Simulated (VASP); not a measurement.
# GdTl (Pm-3m) in VASP: further runs

The runs below take GdTl through single point, with PBEsol.

Everything below comes from runs of VASP 6.6.1. Logs are shortened: lines on timing, memory, paths and dates and some standing lists are left out, and cuts for length are marked.

## (1) The cell of the first run

It takes space group Pm-3m (No. 221, cubic). Conventional cell: a = 3.736 Å, b = 3.736 Å, c = 3.736 Å, α = 90.00°, β = 90.00°, γ = 90.00°. Within 4.3 Å of Gd (site symmetry m-3m) lie 8 Tl at 3.24 Å and 6 Gd at 3.74 Å. Within 4.3 Å of Tl (site symmetry m-3m) lie 8 Gd at 3.24 Å and 6 Tl at 3.74 Å.

## (2) Single point, PBEsol, collinear spin, ferromagnetic start

Input file INCAR:

```
PREC = Accurate
ENCUT = 520
EDIFF = 1E-6
ISMEAR = -1
SIGMA = 0.15
LREAL = F
LASPH = T
NELM = 150
ALGO = Normal
ISIF = 2
LWAVE = F
LCHARG = T
ISPIN = 2
MAGMOM = 7 0
LORBIT = 11
LMAXMIX = 6
GGA = PS
LELF = T
LVHAR = T
NBANDS = 26
```

Input file KPOINTS:

```
regular mesh
0
Gamma
  8 8 8
```

Input file POSCAR:

```
GdTl
1.0
    3.7357151517      0.0000000000      0.0000000000
    0.0000000000      3.7357151517      0.0000000000
    0.0000000000      0.0000000000      3.7357151517
Gd Tl
1 1
Direct
    0.0000000000      0.0000000000      0.0000000000
    0.5000000000      0.5000000000      0.5000000000
```

Potentials or basis: VASP PAW PBE potentials, release 64 (Gd, Tl_d).

Launch:

```console
$ cat potpaw_PBE.64/Gd/POTCAR potpaw_PBE.64/Tl_d/POTCAR > POTCAR
$ mpirun -np 1 vasp_std > vasp.out
```

OUTCAR:

```text
PREC = Accurate
   ENCUT = 520
   EDIFF = 1E-6
   ISMEAR = -1
   LREAL = F
   LASPH = T
   NELM = 150
   ISIF = 2
   ISPIN = 2
   LORBIT = 11
   GGA = PS

 ion  position               nearest neighbor table
   1  0.000  0.000  0.000-   2 3.24   2 3.24   2 3.24   2 3.24   2 3.24   2 3.24   2 3.24   2 3.24

   2  0.500  0.500  0.500-   1 3.24   1 3.24   1 3.24   1 3.24   1 3.24   1 3.24   1 3.24   1 3.24

  LATTYP: Found a simple cubic cell.
 ALAT       =     3.7357151517

  Lattice vectors:

 A1 = (   3.7357151517,   0.0000000000,   0.0000000000)
 A2 = (   0.0000000000,   3.7357151517,   0.0000000000)
 A3 = (   0.0000000000,   0.0000000000,   3.7357151517)

Analysis of symmetry for initial positions (statically):
=====================================================================
 Subroutine PRICEL returns:
 Original cell was already a primitive cell.

 Routine SETGRP: Setting up the symmetry group for a
 simple cubic supercell.

 Subroutine GETGRP returns: Found 48 space group operations
[... 9 lines left out ...]

 Routine SETGRP: Setting up the symmetry group for a
 simple cubic supercell.

 Subroutine GETGRP returns: Found 48 space group operations
 (whereof 48 operations were pure point group operations)
 out of a pool of 48 trial point group operations.

The dynamic configuration has the point symmetry O_h .

Analysis of structural, dynamic, and magnetic symmetry:
=====================================================================
 Subroutine PRICEL returns:
 Original cell was already a primitive cell.

 Routine SETGRP: Setting up the symmetry group for a
 simple cubic supercell.

 Subroutine GETGRP returns: Found 48 space group operations
 (whereof 48 operations were pure point group operations)
 out of a pool of 48 trial point group operations.

The overall configuration has the point symmetry O_h .

 Subroutine INISYM returns: Found 48 space group operations
[... 5 lines left out ...]
                                     Primitive cell

  volume of cell :      52.1340

  direct lattice vectors                    reciprocal lattice vectors
     3.735715152  0.000000000  0.000000000     0.267686362  0.000000000  0.000000000
     0.000000000  3.735715152  0.000000000     0.000000000  0.267686362  0.000000000
     0.000000000  0.000000000  3.735715152     0.000000000  0.000000000  0.267686362

  length of vectors
     3.735715152  3.735715152  3.735715152     0.267686362  0.267686362  0.267686362

  position of ions in fractional coordinates (direct lattice)
     0.000000000  0.000000000  0.000000000
     0.500000000  0.500000000  0.500000000

  ion indices of the primitive-cell ions
   primitive index   ion index
                 1           1
                 2           2

----------------------------------------------------------------------------------------

 KPOINTS: regular mesh

Automatic generation of k-mesh.
 Grid dimensions read from file:
 generate k-points for:    8    8    8

 Generating k-lattice:

  Cartesian coordinates                     Fractional coordinates (reciprocal lattice)
     0.033460795  0.000000000  0.000000000     0.125000000  0.000000000  0.000000000
     0.000000000  0.033460795  0.000000000     0.000000000  0.125000000  0.000000000
     0.000000000  0.000000000  0.033460795     0.000000000  0.000000000  0.125000000

  Length of vectors
     0.033460795  0.033460795  0.033460795

  Shift w.r.t. Gamma in fractional coordinates (k-lattice)
     0.000000000  0.000000000  0.000000000

 Subroutine IBZKPT returns following result:
 ===========================================

 Found     35 irreducible k-points:

 Following reciprocal coordinates:
            Coordinates               Weight
  0.000000  0.000000  0.000000      1.000000
  0.125000  0.000000  0.000000      6.000000
  0.250000  0.000000  0.000000      6.000000
  0.375000  0.000000  0.000000      6.000000
  0.500000  0.000000  0.000000      3.000000
  0.125000  0.125000  0.000000     12.000000
[... 16 lines left out ...]
  0.375000  0.375000  0.125000     24.000000
  0.500000  0.375000  0.125000     24.000000
 [... further k-points ...]
   k-points           NKPTS =     35   k-points in BZ     NKDIM =     35   number of bands    NBANDS=     26
   number of dos      NEDOS =    301   number of ions     NIONS =      2
   total plane-waves  NPLWV =  21952
   dimension x,y,z NGX =    28 NGY =   28 NGZ =   28
   dimension x,y,z NGXF=    56 NGYF=   56 NGZF=   56
   ions per type =               1   1
   NGX,Y,Z   is equivalent  to a cutoff of  12.46, 12.46, 12.46 a.u.
   NGXF,Y,Z  is equivalent  to a cutoff of  24.92, 24.92, 24.92 a.u.
 SYSTEM =  unknown system
   PREC   = accura    normal or accurate (medium, high low for compatibility)
   ISTART =      0    job   : 0-new  1-cont  2-samecut
   ICHARG =      2    charge: 1-file 2-atom 10-const
   ISPIN  =      2    spin polarized calculation?
   LNONCOLLINEAR =      F non collinear calculations
   LSORBIT =      F    spin-orbit coupling
   LASPH  =      T    aspherical Exc in radial PAW
   ENCUT  =  520.0 eV  38.22 Ry    6.18 a.u.   6.95  6.95  6.95*2*pi/ulx,y,z
   NELM   =    150;   NELMIN=  2; NELMDL= -5     # of ELM steps
   EDIFF  = 0.1E-05   stopping-criterion for ELM
   LREAL  =      F    real-space projection
   EDIFFG = 0.1E-04   stopping-criterion for IOM
   NSW    =      0    number of steps for IOM
   IBRION =     -1    ionic relax: 0-MD 1-quasi-New 2-CG
   NFREE  =      0    steps in history (QN), initial steepest desc. (CG)
   ISIF   =      2    stress and relaxation
   ISYM   =      2    0-nonsym 1-usesym 2-fastsym
   POTIM  = 0.5000    time-step for ionic-motion
   TEBEG  =    0.0;   TEEND  =   0.0 temperature during run
   PSTRESS=    0.0 pullay stress
   NELECT =      31.0000    total number of electrons
   NUPDOWN=      -1.0000    fix difference up-down
   EMIN   =  10.00;   EMAX   =-10.00  energy-range for DOS
   EFERMI =   0.00;   METHOD = LEGACY
   ISMEAR =    -1;   SIGMA  =   0.15  broadening in eV -4-tet -1-fermi 0-gaus
   EFERMI_NEDOS =   21; number of points for ismear=-14 and -15
   IALGO  =     38    algorithm
   IMIX   =      4    mixing-type and parameters
     AMIX     =   0.40;   BMIX     =  1.00
     AMIX_MAG =   1.60;   BMIX_MAG =  1.00
  volume/ion in A,a.u.               =      26.07       175.91
  Fermi-wavevector in a.u.,A,eV,Ry     =   1.376644  2.601480 25.785063  1.895149
  Thomas-Fermi vector in A             =   2.501870
   LORBIT       =     11    0 simple, 1 ext, 2 COOP (PROOUT), +10 PAW based schemes
   GGA     = PS    functional components
   LHFCALC =     F    Hartree Fock is set to
   AEXX    =    0.0000 exact exchange contribution
   IVDW    =     0    specifies the selected vdW correction
   LEPSILON=     F    determine dielectric tensor
   LRPA    =     F    only Hartree local field effects (RPA)
 spin polarized calculation
  energy-cutoff  :      520.00
  volume of cell :       52.13
 maximum number of plane-waves:      1420
 NGX is ok and might be reduce to    28
   NGX = 13   NGY = 13   NGZ = 13

 number of electron      30.9999994 magnetization       7.2200679

 Free energy of the ion-electron system (eV)
  ---------------------------------------------------
  ext. energy  EPLUGINS =         0.00000000
  ---------------------------------------------------
  free energy    TOTEN  =       -15.64779286 eV

  energy without entropy =      -15.48476965  energy(sigma->0) =      -15.56628126

 E-fermi :   5.9856     XC(G=0): -11.0503

 val. band max:        5.9800077566   @ k =   0.5000   0.5000   0.1250
 cond. band min:       5.9990719516   @ k =   0.1250   0.0000   0.0000
 fundamental gap:      0.0190641950
 Fermi energy:         5.9856342060

 spin component 1

 k-point     1 :       0.0000    0.0000    0.0000
  band No.  band energies     occupation
      1     -39.1668      1.00000
      2     -16.5208      1.00000
      3     -16.5208      1.00000
      4     -16.5208      1.00000
      5      -5.7686      1.00000
      6      -5.7686      1.00000
[... 18 lines left out ...]
     25       9.7007      0.00000
     26      11.6097      0.00000

 k-point     2 :       0.1250    0.0000    0.0000
  band No.  band energies     occupation
      1     -39.1646      1.00000
      2     -16.5695      1.00000
      3     -16.5178      1.00000
      4     -16.5178      1.00000
      5      -5.7617      1.00000
      6      -5.7234      1.00000
[... 18 lines left out ...]
     25      10.9611      0.00000
     26      12.8500      0.00000

 k-point     3 :       0.2500    0.0000    0.0000
  band No.  band energies     occupation
      1     -39.1595      1.00000
      2     -16.6846      1.00000
      3     -16.5107      1.00000
      4     -16.5107      1.00000
      5      -5.7450      1.00000
      6      -5.6152      1.00000
[... 18 lines left out ...]
     25      12.4736      0.00000
     26      14.1037      0.00000

 k-point     4 :       0.3750    0.0000    0.0000
  band No.  band energies     occupation
      1     -39.1544      1.00000
      2     -16.7964      1.00000
      3     -16.5035      1.00000
      4     -16.5035      1.00000
      5      -5.7282      1.00000
      6      -5.5488      1.00000
[... 18 lines left out ...]
     25      14.0979      0.00000
     26      14.2313      0.00000
[... 496 lines left out ...]
      1     -39.1435      1.00000
      2     -16.8054      1.00000
      3     -16.6388      1.00000
      4     -16.5263      1.00000
      5      -5.6800      1.00000
      6      -5.6077      1.00000
[... 18 lines left out ...]
     25      12.8967      0.00000
     26      13.9202      0.00000

 k-point    23 :       0.3750    0.3750    0.1250
  band No.  band energies     occupation
      1     -39.1407      1.00000
      2     -16.7491      1.00000
      3     -16.7406      1.00000
      4     -16.5193      1.00000
      5      -5.7101      1.00000
      6      -5.6120      1.00000
[... 18 lines left out ...]
     25      12.3277      0.00000
     26      13.7466      0.00000

 k-point    24 :       0.5000    0.3750    0.1250
  band No.  band energies     occupation
      1     -39.1387      1.00000
      2     -16.7857      1.00000
      3     -16.7374      1.00000
      4     -16.5146      1.00000
      5      -5.7315      1.00000
      6      -5.6163      1.00000
[... 18 lines left out ...]
     25      12.2921      0.00000
     26      13.5721      0.00000

 [... further k-points ...]

 spin component 2

 k-point     1 :       0.0000    0.0000    0.0000
  band No.  band energies     occupation
      1     -36.0480      1.00000
      2     -14.2371      1.00000
      3     -14.2371      1.00000
      4     -14.2371      1.00000
      5      -5.7681      1.00000
      6      -5.7681      1.00000
[... 18 lines left out ...]
     25      10.7663      0.00000
     26      12.3397      0.00000

 k-point     2 :       0.1250    0.0000    0.0000
  band No.  band energies     occupation
      1     -36.0453      1.00000
      2     -14.3005      1.00000
      3     -14.2337      1.00000
      4     -14.2337      1.00000
      5      -5.7617      1.00000
      6      -5.7221      1.00000
[... 18 lines left out ...]
     25      11.7598      0.00000
     26      13.5186      0.00000

 k-point     3 :       0.2500    0.0000    0.0000
  band No.  band energies     occupation
      1     -36.0388      1.00000
      2     -14.4490      1.00000
      3     -14.2256      1.00000
      4     -14.2256      1.00000
      5      -5.7463      1.00000
      6      -5.6118      1.00000
[... 18 lines left out ...]
     25      13.1796      0.00000
     26      14.8670      0.00000

 k-point     4 :       0.3750    0.0000    0.0000
  band No.  band energies     occupation
      1     -36.0322      1.00000
      2     -14.5916      1.00000
      3     -14.2174      1.00000
      4     -14.2174      1.00000
      5      -5.7308      1.00000
      6      -5.5380      1.00000
[... 18 lines left out ...]
     25      14.7264      0.00000
     26      14.7402      0.00000
[... 496 lines left out ...]
      1     -36.0182      1.00000
      2     -14.5953      1.00000
      3     -14.3841      1.00000
      4     -14.2434      1.00000
      5      -5.6716      1.00000
      6      -5.6105      1.00000
[... 18 lines left out ...]
     25      13.6962      0.00000
     26      14.6024      0.00000

 k-point    23 :       0.3750    0.3750    0.1250
  band No.  band energies     occupation
      1     -36.0147      1.00000
      2     -14.5231      1.00000
      3     -14.5091      1.00000
      4     -14.2337      1.00000
      5      -5.6982      1.00000
      6      -5.6075      1.00000
[... 18 lines left out ...]
     25      13.1679      0.00000
     26      14.4608      0.00000

 k-point    24 :       0.5000    0.3750    0.1250
  band No.  band energies     occupation
      1     -36.0121      1.00000
      2     -14.5663      1.00000
      3     -14.5051      1.00000
      4     -14.2272      1.00000
      5      -5.7181      1.00000
      6      -5.6081      1.00000
[... 18 lines left out ...]
     25      13.3103      0.00000
     26      14.2295      0.00000

 [... further k-points ...]

------------------------ aborting loop because EDIFF is reached ----------------------------------------

  FORCE on cell =-STRESS in cart. coord.  units (eV):
  Direction    XX          YY          ZZ          XY          YZ          ZX
  --------------------------------------------------------------------------------------
  -------------------------------------------------------------------------------------
  Total        0.7331940      0.7331940      0.7331940     -0.0000000      0.0000000     -0.0000000
  in kB       22.5324399     22.5324399     22.5324399     -0.0000000      0.0000000     -0.0000000
  external PRESSURE =      22.5324399 kB  Pullay stress =       0.0000000 kB

 VOLUME and BASIS-vectors are now :
 -----------------------------------------------------------------------------
  energy-cutoff  :      520.00
  volume of cell :       52.13
      direct lattice vectors                 reciprocal lattice vectors
     3.735715152  0.000000000  0.000000000     0.267686362  0.000000000  0.000000000
     0.000000000  3.735715152  0.000000000     0.000000000  0.267686362  0.000000000
     0.000000000  0.000000000  3.735715152     0.000000000  0.000000000  0.267686362

 POSITION                                       TOTAL-FORCE (eV/Angst)
 -----------------------------------------------------------------------------------
      0.00000      0.00000      0.00000         0.000000      0.000000      0.000000
      1.86786      1.86786      1.86786         0.000000      0.000000      0.000000
 -----------------------------------------------------------------------------------
    total drift:                                0.000000      0.000000      0.000000

  FREE ENERGIE OF THE ION-ELECTRON SYSTEM (eV)
  ---------------------------------------------------
  free  energy   TOTEN  =       -15.6477928638 eV

  energy  without entropy=      -15.4847696474  energy(sigma->0) =      -15.56628126

 total charge

# of ion       s       p       d       f       tot
--------------------------------------------------
    1        2.037   5.578   0.543   7.068  15.225
    2        1.079   0.710   9.599   0.000  11.388
--------------------------------------------------
tot          3.116   6.288  10.142   7.068  26.614

 magnetization (x)

# of ion       s       p       d       f       tot
--------------------------------------------------
    1       -0.000  -0.065   0.169   6.713   6.816
    2       -0.014  -0.012   0.007   0.000  -0.018
--------------------------------------------------
tot         -0.014  -0.077   0.176   6.713   6.798
```

It took 3.6 min on 1 thread of Intel Xeon 8259CL, shared host; peak memory 0.24 GiB.

What came out:

```
Free energy                                           : -15.6478 eV
Pressure                                              : 2.3 GPa
Net moment                                            : 7.22 μB per cell
Site moments                                          : Gd +6.82; Tl -0.02 μB
Valence electrons inside the program's atomic spheres : Gd 15.22; Tl 11.39
```

Caveat: the PAW data sets were made with another functional, which shifts forces and pressure a little; spin-orbit coupling is left out, which moves the levels of the heavy elements; without U or exact exchange the f levels are misplaced, which can shift volumes.

## (3) Single point, PBEsol, collinear spin, ferromagnetic start

This run uses another cell than the first one, of 26.62 Å³/atom, 1.021 times its volume.

Input file INCAR:

```
PREC = Accurate ; ENCUT = 520
EDIFF = 1E-6 ; ISMEAR = -1
SIGMA = 0.15 ; LREAL = False
LASPH = True ; NELM = 150
ALGO = Normal ; ISIF = 2
LWAVE = False ; LCHARG = False
ISPIN = 2 ; MAGMOM = 7 0
LORBIT = 11 ; LMAXMIX = 6
GGA = PS ; NBANDS = 26
```

KPOINTS is that of step 2.

Input file POSCAR:

```
GdTl
1.0
    3.7620238717      0.0000000000      0.0000000000
    0.0000000000      3.7620238717      0.0000000000
    0.0000000000      0.0000000000      3.7620238717
Gd Tl
1 1
Direct
    0.0000000000      0.0000000000      0.0000000000
    0.5000000000      0.5000000000      0.5000000000
```

Potentials or basis: VASP PAW PBE potentials, release 64 (Gd, Tl_d).

Launch:

```console
$ cat potpaw_PBE.64/Gd/POTCAR potpaw_PBE.64/Tl_d/POTCAR > POTCAR
$ mpirun -np 1 vasp_std > vasp.out
```

Wall time 3.6 min (1 thread of Intel Xeon 8259CL, shared host); peak memory 0.24 GiB.

The run converged. Its results:

```
Free energy                                           : -15.6593 eV
Pressure                                              : 0.8 GPa
Net moment                                            : 7.21 μB per cell
Site moments                                          : Gd +6.81; Tl -0.02 μB
Valence electrons inside the program's atomic spheres : Gd 15.21; Tl 11.37
```

Levels at points of the mesh, in eV from the Fermi level:
Spin up:
```
           k point  band 17  band 18  band 19  band 20  band 21  band 22
(0.00, 0.00, 0.00)    -4.41    -0.50    -0.50     3.31     3.31     3.31
(0.50, 0.00, 0.00)    -4.40    -4.32    -0.37     0.42     0.42     3.51
(0.50, 0.50, 0.00)    -4.41    -1.21    -1.21    -0.41     2.32     2.32
(0.50, 0.50, 0.50)    -3.68    -2.75    -2.75    -2.75     4.65     4.65
```
Spin down:
| k point | band 9 | band 10 | band 11 | band 12 | band 13 | band 14 | band 15 | band 16 |
| --- | --- | --- | --- | --- | --- | --- | --- | --- |
| (0.00, 0.00, 0.00) | -11.47 | -8.93 | 0.39 | 0.39 | 0.55 | 0.55 | 0.55 | 0.64 |
| (0.50, 0.00, 0.00) | -11.41 | -6.65 | -3.88 | 0.58 | 0.59 | 0.62 | 0.69 | 0.69 |
| (0.50, 0.50, 0.00) | -11.24 | -6.43 | -1.04 | -1.04 | 0.46 | 0.54 | 0.63 | 0.63 |
| (0.50, 0.50, 0.50) | -11.24 | -4.52 | -2.43 | -2.43 | -2.43 | 0.66 | 0.66 | 0.66 |

Caveat: the PAW data sets were made with another functional, which shifts forces and pressure a little; spin-orbit coupling is left out, which moves the levels of the heavy elements; without U or exact exchange the f levels are misplaced, which can shift volumes. The state reached can hang on the start; a lower one may exist.
